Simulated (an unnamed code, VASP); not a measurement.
## TiClO: VASP beside the unnamed code

One calculation is typed for both programs; each brings its own data sets. How far apart do they land? The two relaxations start from unlike cells of this crystal (the structure described is the unnamed code's start), so only their ends are compared.

Method: plane waves, with VASP 6.6.1 beside it; PBE, DFT+U, in the unnamed code.

## 1. The structure

Symmetry: Pmmn, No. 59, orthorhombic system. Conventional cell: a = 3.380 Å, b = 3.790 Å, c = 8.030 Å, α = 90.00°, β = 90.00°, γ = 90.00°. Nearest to Ti lie 4 O at 1.95 to 2.26 Å and 2 Cl at 2.32 Å. Nearest to Cl lie 2 Ti at 2.32 Å. Nearest to O lie 4 Ti at 1.95 to 2.26 Å. Farther neighbours and most contacts between anions are not listed.

Coordinates:

```cif
data_structure
_symmetry_space_group_name_H-M 'Pmmn:1'
_symmetry_Int_Tables_number 59
_cell_length_a 3.3800
_cell_length_b 3.7900
_cell_length_c 8.0300
_cell_angle_alpha 90.000
_cell_angle_beta 90.000
_cell_angle_gamma 90.000
_cell_volume 102.87
loop_
_atom_site_label
_atom_site_type_symbol
_atom_site_symmetry_multiplicity
_atom_site_Wyckoff_symbol
_atom_site_fract_x
_atom_site_fract_y
_atom_site_fract_z
_atom_site_occupancy
Ti1 Ti 2 b 0.00000 0.50000 0.12200 1
Cl1 Cl 2 a 0.50000 0.50000 0.32000 1
O1 O 2 a 0.50000 0.50000 0.93500 1
```

## 2. VASP: relaxation of cell and atoms, PBE, DFT+U

The relaxed volume is the usual yardstick between codes: in a stiff, nearly cubic crystal its relative difference is about their pressure difference at one cell divided by the bulk modulus.

Lines of VASP's logs that name or quote its potential files are left out.

File INCAR:

```
SYSTEM = TiClO
PREC = Accurate
ENCUT = 600
EDIFF = 1E-07
NELM = 200
ISMEAR = -1
SIGMA = 0.1
LREAL = .FALSE.
ALGO = Normal
GGA = PE
NBANDS = 31
LDAU = .TRUE.
LDAUTYPE = 2
LDAUL = 2 -1 -1
LDAUU = 3 0 0
LDAUJ = 0 0 0
LDAUPRINT = 1
LASPH = .TRUE.
LMAXMIX = 4
LORBIT = 11
LWAVE = .FALSE.
LCHARG = .FALSE.
ISIF = 3
IBRION = 2
NSW = 80
EDIFFG = -0.005
GGA_COMPAT = .FALSE.
NELMIN = 4
KPAR = 2
```

File POSCAR:

```
TiClO
1.0
    3.1680111269      0.0000000000      0.0000000000
    0.0000000000      3.8696495015      0.0000000000
    0.0000000000      0.0000000000      9.0558128814
Ti Cl O
2 2 2
Direct
    0.0000000000      0.5000000000      0.1123728823
    0.5000000000      0.0000000000      0.8876271177
    0.5000000000      0.5000000000      0.3115930912
    0.0000000000      0.0000000000      0.6884069088
    0.5000000000      0.5000000000      0.9401174899
    0.0000000000      0.0000000000      0.0598825101
```

File KPOINTS:

```
Automatic mesh
0
Gamma
10 9 4
0 0 0
```

The projector-augmented-wave data sets are Ti_sv, Cl and O (PBE family, release 64).

The run is started by

```console
$ mpirun -np 2 vasp_std
```

Numbers of over 12 decimals in the logs are rounded to 6 here.

Log:

```text
[banner, memory and clock lines left out]
running    2 mpi-ranks, on    1 nodes
 distrk:  each k-point on    1 cores,    2 groups
 distr:  one band on    1 cores,    1 groups

 POSCAR found type information on POSCAR TiClO
 POSCAR found :  3 types and       6 ions
 LDA part: xc-table for (Slater+PW92), standard interpolation
 POSCAR, INCAR and KPOINTS ok, starting setup
 FFT: planning ... GRIDC
 FFT: planning ... GRID_SOFT
 FFT: planning ... GRID
 WAVECAR not read
 entering main loop
       N       E                     dE             d eps       ncg     rms          rms(c)
DAV:   1     0.684534789307E+03    0.68453E+03   -0.26767E+04  5588   0.187E+03
DAV:   2     0.570947084911E+02   -0.62744E+03   -0.60716E+03  6180   0.527E+02
DAV:   3    -0.415808527963E+02   -0.98676E+02   -0.97485E+02  8697   0.187E+02
DAV:   4    -0.486048493790E+02   -0.70240E+01   -0.69448E+01  8714   0.468E+01
DAV:   5    -0.490985668887E+02   -0.49372E+00   -0.49336E+00  7835   0.961E+00    0.224E+01
DAV:   6    -0.387361001667E+02    0.10362E+02   -0.65049E+01  7726   0.636E+01    0.878E+00
DAV:   7    -0.387780898078E+02   -0.41990E-01   -0.65424E+00  7787   0.170E+01    0.548E+00
DAV:   8    -0.388103905207E+02   -0.32301E-01   -0.99128E-01  7705   0.732E+00    0.136E+00
DAV:   9    -0.388078647449E+02    0.25258E-02   -0.12284E-01  8230   0.299E+00    0.102E+00
DAV:  10    -0.388224111276E+02   -0.14546E-01   -0.21796E-02  7828   0.117E+00    0.366E-01
DAV:  11    -0.388241089713E+02   -0.16978E-02   -0.48439E-03  8410   0.541E-01    0.206E-01
DAV:  12    -0.388262136943E+02   -0.21047E-02   -0.37482E-03  6834   0.450E-01    0.130E-01
DAV:  13    -0.388262605552E+02   -0.46861E-04   -0.48149E-04  8159   0.146E-01    0.788E-02
DAV:  14    -0.388263006366E+02   -0.40081E-04   -0.15619E-04  7969   0.873E-02    0.234E-02
DAV:  15    -0.388263020945E+02   -0.14579E-05   -0.35065E-05  8378   0.469E-02    0.626E-03
DAV:  16    -0.388263027496E+02   -0.65512E-06   -0.32047E-06  7634   0.130E-02    0.494E-03
DAV:  17    -0.388263030342E+02   -0.28457E-06   -0.47814E-07  5723   0.487E-03    0.225E-03
DAV:  18    -0.388263030683E+02   -0.34125E-07   -0.88401E-08  4666   0.229E-03
   1 F= -.38826303E+02 E0= -.38787841E+02  d E =-.388263E+02
 curvature:   0.00 expect dE= 0.000E+00 dE for cont linesearch  0.000E+00
 trial: gam= 0.00000 g(F)=  0.869E-06 g(S)=  0.185E-04 ort = 0.000E+00 (trialstep = 0.100E+01)
 search vector abs. value=  0.194E-04
 bond charge predicted
       N       E                     dE             d eps       ncg     rms          rms(c)
DAV:   1    -0.388263470169E+02   -0.43983E-04   -0.26704E-03  6527   0.496E-01    0.484E-02
DAV:   2    -0.388263297520E+02    0.17265E-04   -0.20758E-04  6838   0.112E-01    0.268E-02
DAV:   3    -0.388263142558E+02    0.15496E-04   -0.46355E-05  8029   0.522E-02    0.866E-03
DAV:   4    -0.388263153015E+02   -0.10457E-05   -0.67994E-06  6948   0.183E-02    0.505E-03
DAV:   5    -0.388263157303E+02   -0.42876E-06   -0.86451E-07  7514   0.577E-03    0.262E-03
DAV:   6    -0.388263160641E+02   -0.33383E-06   -0.20192E-07  4793   0.318E-03    0.120E-03
DAV:   7    -0.388263162642E+02   -0.20006E-06   -0.84343E-08  4554   0.253E-03    0.703E-04
DAV:   8    -0.388263162790E+02   -0.14789E-07   -0.38807E-08  4295   0.150E-03
   2 F= -.38826316E+02 E0= -.38787974E+02  d E =-.132107E-04
 trial-energy change:   -0.000013  1 .order   -0.000013   -0.000019   -0.000007
 step:   1.5443(harm=  1.5443)  dis= 0.00015  next Energy=   -38.826318 (dE=-0.150E-04)
 reached required accuracy - stopping structural energy minimisation
```

Parts of OUTCAR (step 2):

```text
ion  position               nearest neighbor table
   1  0.000  0.500  0.112-   6 1.99   6 1.99   5 2.22   5 2.22   3 2.40   3 2.40
   2  0.500  0.000  0.888-   5 1.99   5 1.99   6 2.22   6 2.22   4 2.40   4 2.40
   3  0.500  0.500  0.312-   1 2.40   1 2.40
   4  0.000  0.000  0.688-   2 2.40   2 2.40
   5  0.500  0.500  0.940-   2 1.99   2 1.99   1 2.22   1 2.22
   6  0.000  0.000  0.060-   1 1.99   1 1.99   2 2.22   2 2.22

  LATTYP: Found a simple orthorhombic cell.
 ALAT       =     3.1680111269
 B/A-ratio  =     1.2214759818
 C/A-ratio  =     2.8585167535

 Subroutine GETGRP returns: Found  8 space group operations
 (whereof  4 operations were pure point group operations)

The static configuration has the point symmetry C_2v.
 The point group associated with its full space group is D_2h.

 Found     90 irreducible k-points:

   k-points           NKPTS =     90   k-points in BZ     NKDIM =     90   number of bands    NBANDS=     31

   dimension x,y,z NGX =    28 NGY =   32 NGZ =   72
   dimension x,y,z NGXF=    56 NGYF=   64 NGZF=  144

   ENCUT  =  600.0 eV  44.10 Ry    6.64 a.u.   6.33  7.73 18.09*2*pi/ulx,y,z

   NELECT =      50.0000    total number of electrons

 k-points in reciprocal lattice and weights: Automatic mesh
   0.00000000  0.00000000  0.00000000       0.003
   0.10000000  0.00000000  0.00000000       0.006
   0.20000000  0.00000000  0.00000000       0.006
   0.30000000  0.00000000  0.00000000       0.006
   0.40000000  0.00000000  0.00000000       0.006
   0.50000000  0.00000000  0.00000000       0.003
   0.00000000  0.11111111  0.00000000       0.006
   0.10000000  0.11111111  0.00000000       0.011
   0.20000000  0.11111111  0.00000000       0.011
[...]
0.40000000  0.44444444  0.50000000       0.011
   0.50000000  0.44444444  0.50000000       0.006

atom =   1  type =  1  l = 2

 onsite density matrix

spin component  1

  0.0731  0.0000  0.0000  0.0000  0.0000
  0.0000  0.0782  0.0000  0.0000  0.0000
  0.0000  0.0000  0.3502  0.0000 -0.0861
  0.0000  0.0000  0.0000  0.1426  0.0000
  0.0000  0.0000 -0.0861  0.0000  0.2320

spin component  2

 occupancies and eigenvectors

  o =  0.0731  v =  1.0000  0.0000  0.0000  0.0000  0.0000  0.0000  0.0000  0.0000  0.0000  0.0000      0.0000  0.0000  0.0000  0.0000  0.0000  0.0000  0.0000  0.0000  0.0000  0.0000
  o =  0.0731  v =  0.0000  0.0000  0.0000  0.0000  0.0000  1.0000  0.0000  0.0000  0.0000  0.0000      0.0000  0.0000  0.0000  0.0000  0.0000  0.0000  0.0000  0.0000  0.0000  0.0000
  o =  0.0782  v =  0.0000  1.0000  0.0000  0.0000  0.0000  0.0000  0.0000  0.0000  0.0000  0.0000      0.0000  0.0000  0.0000  0.0000  0.0000  0.0000  0.0000  0.0000  0.0000  0.0000
  o =  0.0782  v =  0.0000  0.0000  0.0000  0.0000  0.0000  0.0000  1.0000  0.0000  0.0000  0.0000      0.0000  0.0000  0.0000  0.0000  0.0000  0.0000  0.0000  0.0000  0.0000  0.0000
  o =  0.1426  v =  0.0000  0.0000  0.0000  1.0000  0.0000  0.0000  0.0000  0.0000  0.0000  0.0000      0.0000  0.0000  0.0000  0.0000  0.0000  0.0000  0.0000  0.0000  0.0000  0.0000
  o =  0.1426  v =  0.0000  0.0000  0.0000  0.0000  0.0000  0.0000  0.0000  0.0000  1.0000  0.0000      0.0000  0.0000  0.0000  0.0000  0.0000  0.0000  0.0000  0.0000  0.0000  0.0000
  o =  0.1867  v =  0.0000  0.0000 -0.4660  0.0000 -0.8848  0.0000  0.0000  0.0000  0.0000  0.0000      0.0000  0.0000  0.0000  0.0000  0.0000  0.0000  0.0000  0.0000  0.0000  0.0000
  o =  0.1867  v =  0.0000  0.0000  0.0000  0.0000  0.0000  0.0000  0.0000 -0.4660  0.0000 -0.8848      0.0000  0.0000  0.0000  0.0000  0.0000  0.0000  0.0000  0.0000  0.0000  0.0000
  o =  0.3955  v =  0.0000  0.0000  0.0000  0.0000  0.0000  0.0000  0.0000 -0.8848  0.0000  0.4660      0.0000  0.0000  0.0000  0.0000  0.0000  0.0000  0.0000  0.0000  0.0000  0.0000
  o =  0.3955  v =  0.0000  0.0000 -0.8848  0.0000  0.4660  0.0000  0.0000  0.0000  0.0000  0.0000      0.0000  0.0000  0.0000  0.0000  0.0000  0.0000  0.0000  0.0000  0.0000  0.0000

atom =   2  type =  1  l = 2

 onsite density matrix

spin component  1

spin component  2

 occupancies and eigenvectors

 average (electrostatic) potential at core
       1 -78.7178       2 -78.7178       3 -92.1980       4 -92.1980       5 -72.3328
       6 -72.3328

 E-fermi :   4.7117

 k-point     1 :       0.0000    0.0000    0.0000
  band No.  band energies     occupation
    ...
     22       0.5380      2.00000
     23       1.0732      2.00000
     24       1.4119      2.00000
     25       3.7210      1.99990
     26       4.0228      1.99796
     27       5.0879      0.04541
     28       5.7943      0.00004
     29       6.1852      0.00000
     30       6.3250      0.00000
     31       6.6491      0.00000

 k-point     2 :       0.1000    0.0000    0.0000
  band No.  band energies     occupation
    ...
     22       0.5650      2.00000
     23       0.7287      2.00000
     24       1.0141      2.00000
     25       3.9528      1.99899
     26       4.2039      1.98761
     27       5.0287      0.08063
     28       5.7140      0.00009
     29       6.1650      0.00000
     30       6.2998      0.00000
     31       6.6389      0.00000

 k-point     3 :       0.2000    0.0000    0.0000
  band No.  band energies     occupation
    ...
     22       0.5032      2.00000
     23       0.6240      2.00000
     24       0.6691      2.00000
     25       4.4139      1.90308
     26       4.6162      1.44433
     27       4.9098      0.24230
     28       5.5098      0.00068
     29       6.0950      0.00000
     30       6.2236      0.00000
     31       6.5756      0.00000

 k-point     4 :       0.3000    0.0000    0.0000
  band No.  band energies     occupation
    ...
     20      -0.2449      2.00000
     21       0.3157      2.00000
     22       0.3428      2.00000
     23       0.7878      2.00000
     24       0.8175      2.00000
     25       4.8297      0.46987
     26       4.9256      0.21074
     27       5.1168      0.03422
     28       5.2636      0.00798
     29       5.9825      0.00001
    ...

 k-point     5 :       0.4000    0.0000    0.0000
  band No.  band energies     occupation
    ...
     20      -0.3692      2.00000
     21       0.1497      2.00000
     22       0.3289      2.00000
     23       0.9322      2.00000
     24       0.9467      2.00000
     25       4.8321      0.46150
     26       5.0513      0.06481
     27       5.4010      0.00203
     28       5.5431      0.00049
     29       5.8833      0.00002
    ...

 k-point     6 :       0.5000    0.0000    0.0000
  band No.  band energies     occupation
    ...
     20      -0.5267      2.00000
     21       0.2516      2.00000
     22       0.2516      2.00000
     23       0.9944      2.00000
     24       0.9944      2.00000
     25       4.9081      0.24612
     26       4.9081      0.24612
     27       5.6653      0.00014
     28       5.6653      0.00014
     29       5.8715      0.00002
    ...

  Total       -0.0097140      0.0096166      0.0285072      0.0000000      0.0000000      0.0000000
  in kB       -0.1402192      0.1388138      0.4114960      0.0000000      0.0000000      0.0000000
  external PRESSURE =       0.1366969 kB  Pullay stress =       0.0000000 kB

  energy-cutoff  :      600.00
  volume of cell :      110.99
      direct lattice vectors                 reciprocal lattice vectors
     3.167485423  0.000000000  0.000000000     0.315707846  0.000000000  0.000000000
     0.000000000  3.868634003  0.000000000     0.000000000  0.258489172  0.000000000
     0.000000000  0.000000000  9.057889984     0.000000000  0.000000000  0.110400988

 POSITION                                       TOTAL-FORCE (eV/Angst)
 -----------------------------------------------------------------------------------
      0.00000      1.93432      1.01792         0.000000      0.000000      0.004765
      1.58374      0.00000      8.03997         0.000000      0.000000     -0.004765
      1.58374      1.93432      2.82228         0.000000      0.000000     -0.003435
      0.00000      0.00000      6.23561         0.000000      0.000000      0.003435
      1.58374      1.93432      8.51539         0.000000      0.000000     -0.000136
      0.00000      0.00000      0.54250         0.000000      0.000000      0.000136
 -----------------------------------------------------------------------------------
    total drift:                                0.000000     -0.000000      0.000000

  FREE ENERGIE OF THE ION-ELECTRON SYSTEM (eV)
  ---------------------------------------------------
  free  energy   TOTEN  =       -38.8263162790 eV

  energy  without entropy=      -38.7496324275  energy(sigma->0) =      -38.78797435

 reached required accuracy - stopping structural energy minimisation

 total charge
# of ion       s       p       d       tot
------------------------------------------
    1        2.171   6.174   1.730  10.075
    2        2.171   6.174   1.730  10.075
    3        1.604   3.543   0.000   5.147
    4        1.604   3.543   0.000   5.147
    5        1.557   3.505   0.000   5.062
    6        1.557   3.505   0.000   5.062
--------------------------------------------------
tot         10.663  26.444   3.459  40.566
```

CONTCAR:

```
TiClO
   1.00000000000000
     3.1674854226843188    0.0000000000000000    0.0000000000000000
     0.0000000000000000    3.8686340029570623    0.0000000000000000
     0.0000000000000000    0.0000000000000000    9.0578899836609352
  Ti              Cl              O
     2     2     2
Direct
     0.0000000000000000    0.5000000000000000    0.1123792065560517
     0.5000000000000000    0.0000000000000000    0.8876207934439483
     0.5000000000000000    0.5000000000000000    0.3115828026212246
     0.0000000000000000    0.0000000000000000    0.6884171973787754
     0.5000000000000000    0.5000000000000000    0.9401070135509521
     0.0000000000000000    0.0000000000000000    0.0598929864490479
```

This run has no spin polarisation, so a moment on Ti, if there is one, isn't seen.

[end of part 1 of 2]

[Lines on the potential files, build, host, timing and source positions are cut from VASP's logs without a mark.]

[Logs are printed without paths, hosts, clocks, repeated set-up lines and the standing remarks that a program may print on its own settings, such as how far it seeks lower states.]

[Hosts, paths, dates, database ids (printed as entryN), source tags and the programs' standing remarks are cut or masked in the printed files.]

[VASP runs that did not converge can be left out without a line of their own.]
